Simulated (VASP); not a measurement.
# GdCd2 (P6/mmm) in VASP: notebook

Runs on GdCd2. Level: PBEsol. Tasks: single point.

Everything below comes from runs of VASP 6.6.1. Logs are shortened: lines on timing, memory, paths and dates and some standing lists are left out, and cuts for length are marked.

**1. The cell of the first run**

The structure is hexagonal, space group P6/mmm (No. 191). The conventional cell has a = 4.880 Å, b = 4.880 Å, c = 3.422 Å, α = 90.00°, β = 90.00°, γ = 120.00°. Gd (site symmetry 6/mmm) has 12 Cd at 3.30 Å and 2 Gd at 3.42 Å within 4.3 Å. Cd (site symmetry -6m2) has 5 Cd at 2.82 to 3.42 Å and 6 Gd at 3.30 Å within 3.7 Å.

**2. Single point, PBEsol (23.53 Å³/atom)**

INCAR

```
  PREC = Accurate
  ENCUT = 690
  EDIFF = 1E-6
  ISMEAR = -1
  SIGMA = 0.03
  LREAL = F
  LASPH = T
  NELM = 300
  ALGO = All
  ISIF = 2
  LWAVE = F
  LCHARG = F
  GGA = PS
  NBANDS = 28
  GGA_COMPAT = F
  LMAXMIX = 6
  ISEARCH = 1
  KPAR = 4
```

KPOINTS

```
Automatic mesh
0
Gamma
  8 8 10
```

POSCAR

```
GdCd2
1.0
    4.8804769118      0.0000000000      0.0000000000
   -2.4402384559      4.2266169882      0.0000000000
    0.0000000000      0.0000000000      3.4217943496
Gd Cd
1 2
Direct
    0.0000000000      0.0000000000      0.0000000000
    0.6666666667      0.3333333333      0.5000000000
    0.3333333333      0.6666666667      0.5000000000
```

Potentials or basis: VASP PAW PBE potentials, release 64 (Gd, Cd).

The run is started by

```
cat potpaw_PBE.64/Gd/POTCAR potpaw_PBE.64/Cd/POTCAR > POTCAR
mpirun -np 4 vasp_std > vasp.out
```

OUTCAR:

```text
PREC = Accurate
   ENCUT = 690
   EDIFF = 1E-6
   ISMEAR = -1
   LREAL = F
   LASPH = T
   NELM = 300
   ISIF = 2
   GGA = PS

 ion  position               nearest neighbor table
   1  0.000  0.000  0.000-   2 3.30   3 3.30   2 3.30   3 3.30   3 3.30   3 3.30   2 3.30   2 3.30
                             2 3.30   2 3.30   3 3.30   3 3.30
   2  0.667  0.333  0.500-   3 2.82   3 2.82   3 2.82   1 3.30   1 3.30   1 3.30   1 3.30   1 3.30
                             1 3.30
   3  0.333  0.667  0.500-   2 2.82   2 2.82   2 2.82   1 3.30   1 3.30   1 3.30   1 3.30   1 3.30
                             1 3.30

  LATTYP: Found a hexagonal cell.
 ALAT       =     4.8804769118
 C/A-ratio  =     0.7011188479

  Lattice vectors:

 A1 = (   4.8804769118,   0.0000000000,   0.0000000000)
 A2 = (  -2.4402384559,   4.2266169882,   0.0000000000)
 A3 = (   0.0000000000,   0.0000000000,   3.4217943496)

Analysis of symmetry for initial positions (statically):
=====================================================================
 Subroutine PRICEL returns:
 Original cell was already a primitive cell.

 Routine SETGRP: Setting up the symmetry group for a
 hexagonal supercell.

 Subroutine GETGRP returns: Found 24 space group operations
 (whereof 24 operations were pure point group operations)
 out of a pool of 24 trial point group operations.

The static configuration has the point symmetry D_6h.

Analysis of symmetry for dynamics (positions and initial velocities):
=====================================================================
 Subroutine PRICEL returns:
 Original cell was already a primitive cell.

 Routine SETGRP: Setting up the symmetry group for a
 hexagonal supercell.

 Subroutine GETGRP returns: Found 24 space group operations
 (whereof 24 operations were pure point group operations)
 out of a pool of 24 trial point group operations.

The dynamic configuration has the point symmetry D_6h.

 Subroutine INISYM returns: Found 24 space group operations
 (whereof 24 operations are pure point group operations),
 and found     1 'primitive' translations

----------------------------------------------------------------------------------------

                                     Primitive cell

  volume of cell :      70.5845

  direct lattice vectors                    reciprocal lattice vectors
     4.880476912  0.000000000  0.000000000     0.204898009  0.118297920  0.000000000
    -2.440238456  4.226616988  0.000000000     0.000000000  0.236595841  0.000000000
     0.000000000  0.000000000  3.421794350     0.000000000  0.000000000  0.292244331

  length of vectors
     4.880476912  4.880476912  3.421794350     0.236595841  0.236595841  0.292244331

  position of ions in fractional coordinates (direct lattice)
     0.000000000  0.000000000  0.000000000
     0.666666667  0.333333333  0.500000000
     0.333333333  0.666666667  0.500000000

  ion indices of the primitive-cell ions
   primitive index   ion index
                 1           1
                 2           2
                 3           3

----------------------------------------------------------------------------------------

 KPOINTS: Automatic mesh

Automatic generation of k-mesh.
 Grid dimensions read from file:
 generate k-points for:    8    8   10

 Generating k-lattice:

  Cartesian coordinates                     Fractional coordinates (reciprocal lattice)
     0.025612251  0.014787240  0.000000000     0.125000000  0.000000000  0.000000000
     0.000000000  0.029574480  0.000000000     0.000000000  0.125000000  0.000000000
     0.000000000  0.000000000  0.029224433     0.000000000  0.000000000  0.100000000

  Length of vectors
     0.029574480  0.029574480  0.029224433

  Shift w.r.t. Gamma in fractional coordinates (k-lattice)
     0.000000000  0.000000000  0.000000000

 Subroutine IBZKPT returns following result:
 ===========================================

 Found     60 irreducible k-points:

 Following reciprocal coordinates:
            Coordinates               Weight
  0.000000  0.000000  0.000000      1.000000
  0.125000  0.000000  0.000000      6.000000
  0.250000  0.000000  0.000000      6.000000
  0.375000 -0.000000  0.000000      6.000000
  0.500000  0.000000  0.000000      3.000000
  0.125000  0.125000  0.000000      6.000000
[... 16 lines left out ...]
  0.250000  0.000000  0.200000     12.000000
  0.375000 -0.000000  0.200000     12.000000
 [... further k-points ...]
   k-points           NKPTS =     60   k-points in BZ     NKDIM =     60   number of bands    NBANDS=     28
   number of dos      NEDOS =    301   number of ions     NIONS =      3
   total plane-waves  NPLWV =  52920
   dimension x,y,z NGX =    42 NGY =   42 NGZ =   30
   dimension x,y,z NGXF=    84 NGYF=   84 NGZF=   60
   ions per type =               1   2
   NGX,Y,Z   is equivalent  to a cutoff of  14.31, 14.31, 14.58 a.u.
   NGXF,Y,Z  is equivalent  to a cutoff of  28.61, 28.61, 29.15 a.u.
 SYSTEM =  unknown system
   PREC   = accura    normal or accurate (medium, high low for compatibility)
   ISTART =      0    job   : 0-new  1-cont  2-samecut
   ICHARG =      2    charge: 1-file 2-atom 10-const
   ISPIN  =      1    spin polarized calculation?
   LNONCOLLINEAR =      F non collinear calculations
   LSORBIT =      F    spin-orbit coupling
   LASPH  =      T    aspherical Exc in radial PAW
   ENCUT  =  690.0 eV  50.71 Ry    7.12 a.u.  10.45 10.45  7.33*2*pi/ulx,y,z
   NELM   =    300;   NELMIN=  2; NELMDL= -5     # of ELM steps
   EDIFF  = 0.1E-05   stopping-criterion for ELM
   LREAL  =      F    real-space projection
   EDIFFG = 0.1E-04   stopping-criterion for IOM
   NSW    =      0    number of steps for IOM
   IBRION =     -1    ionic relax: 0-MD 1-quasi-New 2-CG
   NFREE  =      0    steps in history (QN), initial steepest desc. (CG)
   ISIF   =      2    stress and relaxation
   ISYM   =      2    0-nonsym 1-usesym 2-fastsym
   POTIM  = 0.5000    time-step for ionic-motion
   TEBEG  =    0.0;   TEEND  =   0.0 temperature during run
   PSTRESS=    0.0 pullay stress
   NELECT =      42.0000    total number of electrons
   NUPDOWN=      -1.0000    fix difference up-down
   EMIN   =  10.00;   EMAX   =-10.00  energy-range for DOS
   EFERMI =   0.00;   METHOD = LEGACY
   ISMEAR =    -1;   SIGMA  =   0.03  broadening in eV -4-tet -1-fermi 0-gaus
   EFERMI_NEDOS =   21; number of points for ismear=-14 and -15
   IALGO  =     58    algorithm
   IMIX   =      4    mixing-type and parameters
     AMIX     =   0.40;   BMIX     =  1.00
     AMIX_MAG =   1.60;   BMIX_MAG =  1.00
  volume/ion in A,a.u.               =      23.53       158.78
  Fermi-wavevector in a.u.,A,eV,Ry     =   1.376961  2.602079 25.796932  1.896021
  Thomas-Fermi vector in A             =   2.502158
   LORBIT       =      0    0 simple, 1 ext, 2 COOP (PROOUT), +10 PAW based schemes
   GGA     = PS    functional components
   LHFCALC =     F    Hartree Fock is set to
   AEXX    =    0.0000 exact exchange contribution
   IVDW    =     0    specifies the selected vdW correction
   LEPSILON=     F    determine dielectric tensor
   LRPA    =     F    only Hartree local field effects (RPA)
 non-spin polarized calculation
  energy-cutoff  :      690.00
  volume of cell :       70.58
 maximum number of plane-waves:      2943
 NGX is ok and might be reduce to    42
   NGX = 21   NGY = 21   NGZ = 15

 number of electron      42.0000006 magnetization

 Free energy of the ion-electron system (eV)
  ---------------------------------------------------
  ext. energy  EPLUGINS =         0.00000000
  ---------------------------------------------------
  free energy    TOTEN  =        -8.10390548 eV

  energy without entropy =       -7.93275529  energy(sigma->0) =       -8.01833038

 E-fermi :   2.8940     XC(G=0): -11.0924

 val. band max:        2.8937379319   @ k =   0.0000   0.0000   0.3000
 cond. band min:       2.8951909664   @ k =   0.2500   0.0000   0.1000
 fundamental gap:      0.0014530345
 Fermi energy:         2.8939725090

 k-point     1 :       0.0000    0.0000    0.0000
  band No.  band energies     occupation
      1     -39.3244      2.00000
      2     -17.4042      2.00000
      3     -17.4042      2.00000
      4     -17.0600      2.00000
      5      -6.3388      2.00000
      6      -5.9455      2.00000
[... 20 lines left out ...]
     27       7.4430      0.00000
     28       7.5720      0.00000

 k-point     2 :       0.1250    0.0000    0.0000
  band No.  band energies     occupation
      1     -39.3243      2.00000
      2     -17.4112      2.00000
      3     -17.4051      2.00000
      4     -17.0600      2.00000
      5      -6.3193      2.00000
      6      -6.0366      2.00000
[... 20 lines left out ...]
     27       6.9133      0.00000
     28       7.1895      0.00000

 k-point     3 :       0.2500    0.0000    0.0000
  band No.  band energies     occupation
      1     -39.3239      2.00000
      2     -17.4281      2.00000
      3     -17.4074      2.00000
      4     -17.0603      2.00000
      5      -6.2957      2.00000
      6      -6.1639      2.00000
[... 20 lines left out ...]
     27       6.5342      0.00000
     28       7.0526      0.00000

 k-point     4 :       0.3750   -0.0000    0.0000
  band No.  band energies     occupation
      1     -39.3236      2.00000
      2     -17.4447      2.00000
      3     -17.4097      2.00000
      4     -17.0605      2.00000
      5      -6.3652      2.00000
      6      -6.2490      2.00000
[... 578 lines left out ...]
     27       5.4825      0.00000
     28       6.0097      0.00000

 k-point    23 :       0.2500    0.0000    0.2000
  band No.  band energies     occupation
      1     -39.3069      2.00000
      2     -17.3929      2.00000
      3     -17.3757      2.00000
      4     -17.3276      2.00000
      5      -6.2628      2.00000
      6      -6.1690      2.00000
[... 20 lines left out ...]
     27       5.7040      0.00000
     28       7.5897      0.00000

 k-point    24 :       0.3750   -0.0000    0.2000
  band No.  band energies     occupation
      1     -39.3066      2.00000
      2     -17.4075      2.00000
      3     -17.3787      2.00000
      4     -17.3261      2.00000
      5      -6.3405      2.00000
      6      -6.2515      2.00000
[... 20 lines left out ...]
     27       5.8509      0.00000
     28       6.3969      0.00000

 [... further k-points ...]

------------------------ aborting loop because EDIFF is reached ----------------------------------------

  FORCE on cell =-STRESS in cart. coord.  units (eV):
  Direction    XX          YY          ZZ          XY          YZ          ZX
  --------------------------------------------------------------------------------------
  -------------------------------------------------------------------------------------
  Total        0.5861782      0.5861782     -1.0611099      0.0000000     -0.0000000      0.0000000
  in kB       13.3055003     13.3055003    -24.0858444      0.0000000     -0.0000000      0.0000000
  external PRESSURE =       0.8417187 kB  Pullay stress =       0.0000000 kB

 VOLUME and BASIS-vectors are now :
 -----------------------------------------------------------------------------
  energy-cutoff  :      690.00
  volume of cell :       70.58
      direct lattice vectors                 reciprocal lattice vectors
     4.880476912  0.000000000  0.000000000     0.204898009  0.118297920  0.000000000
    -2.440238456  4.226616988  0.000000000     0.000000000  0.236595841  0.000000000
     0.000000000  0.000000000  3.421794350     0.000000000  0.000000000  0.292244331

 POSITION                                       TOTAL-FORCE (eV/Angst)
 -----------------------------------------------------------------------------------
      0.00000      0.00000      0.00000        -0.000000      0.000000     -0.000000
      2.44024      1.40887      1.71090        -0.000000      0.000000     -0.000000
     -0.00000      2.81774      1.71090         0.000000      0.000000      0.000000
 -----------------------------------------------------------------------------------
    total drift:                               -0.000000      0.000000     -0.000000

  FREE ENERGIE OF THE ION-ELECTRON SYSTEM (eV)
  ---------------------------------------------------
  free  energy   TOTEN  =        -8.1039054789 eV

  energy  without entropy=       -7.9327486332  energy(sigma->0) =       -8.01832706
```

Wall time 2.5 min (4 MPI ranks of Intel Xeon Platinum 8375C at 2.90GHz (Ice Lake), shared host); peak memory 0.51 GiB.

Results:

```yaml
Free_energy: -8.1039 eV
Pressure: 0.1 GPa
Band_gap_on_the_k_mesh: zero (bands 21 and 22 overlap by 0.05 eV)
```

Caveat: the PAW data sets were made with another functional, which shifts forces and pressure a little; spin-orbit coupling is left out, which moves the levels of the heavy elements; semilocal functionals describe open f shells poorly, which spoils levels, moments and volumes. Spin polarisation is off, so any magnetic state and its effect on volume and gap are missing.

**3. Single point, PBEsol (26.00 Å³/atom)**

This run uses another cell than the first one, of 26.00 Å³/atom.

INCAR

```
SYSTEM = GdCd2
ALGO     = All            ! electronic algorithm
EDIFF    = 1E-6           ! SCF threshold, eV
ENCUT    = 690            ! plane-wave cutoff, eV
GGA      = PS             ! functional
GGA_COMPAT= .FALSE.      
ISEARCH  = 1            
ISIF     = 2              ! what is computed and relaxed
ISMEAR   = -1             ! smearing method
KPAR     = 4            
LASPH    = .TRUE.         ! aspherical terms in the spheres
LCHARG   = .TRUE.         ! write CHGCAR
LMAXMIX  = 6              ! l up to which the mixer works
LREAL    = .FALSE.        ! projectors in reciprocal space
LVHAR    = .TRUE.       
LWAVE    = .FALSE.        ! write WAVECAR
NBANDS   = 28             ! bands
NELM     = 300            ! most SCF steps
PREC     = Accurate       ! precision mode
SIGMA    = 0.03           ! smearing width, eV
```

KPOINTS

```
k-points
0
G
  8 8 10
  0 0 0
```

POSCAR

```
GdCd2
1.0
    5.0460416072      0.0000000000      0.0000000000
   -2.5230208036      4.3700002204      0.0000000000
    0.0000000000      0.0000000000      3.5378748782
Gd Cd
1 2
Direct
    0.0000000000      0.0000000000      0.0000000000
    0.6666666667      0.3333333333      0.5000000000
    0.3333333333      0.6666666667      0.5000000000
```

Potentials or basis: VASP PAW PBE potentials, release 64 (Gd, Cd).

The run is started by

```
cat potpaw_PBE.64/Gd/POTCAR potpaw_PBE.64/Cd/POTCAR > POTCAR
mpirun -np 4 vasp_std > vasp.out
```

It took 3.5 min on 4 MPI ranks of Intel Xeon Platinum 8259CL at 2.50GHz (Skylake/Cascade Lake), shared host; peak memory 0.57 GiB.

The run converged. Its results:

```
Free energy            : -7.9983 eV
Pressure               : -4.3 GPa
Band gap on the k mesh : zero (bands 21 and 22 overlap by 0.04 eV)
```

Stress tensor (GPa, compression positive):
```
-4.10  0.00  0.00
 0.00 -4.10  0.00
 0.00  0.00 -4.67
```

Levels at points of the mesh, in eV from the Fermi level:
| k point | band 19 | band 20 | band 21 | band 22 | band 23 | band 24 |
| --- | --- | --- | --- | --- | --- | --- |
| (0.00, 0.00, 0.00) | -0.07 | -0.07 | 0.01 | 0.02 | 0.02 | 0.05 |
| (0.50, 0.00, 0.00) | -0.06 | -0.04 | -0.01 | 0.00 | 0.02 | 0.09 |
| (0.00, 0.00, 0.50) | -0.08 | -0.04 | 0.02 | 0.08 | 0.08 | 1.03 |
| (0.50, 0.00, 0.50) | -0.50 | -0.05 | -0.04 | -0.01 | 0.02 | 0.06 |

Caveat: the cell stands under tension; the PAW data sets were made with another functional, which shifts forces and pressure a little; spin-orbit coupling is left out, which moves the levels of the heavy elements; semilocal functionals describe open f shells poorly, which spoils levels, moments and volumes. Spin polarisation is off, so any magnetic state and its effect on volume and gap are missing.
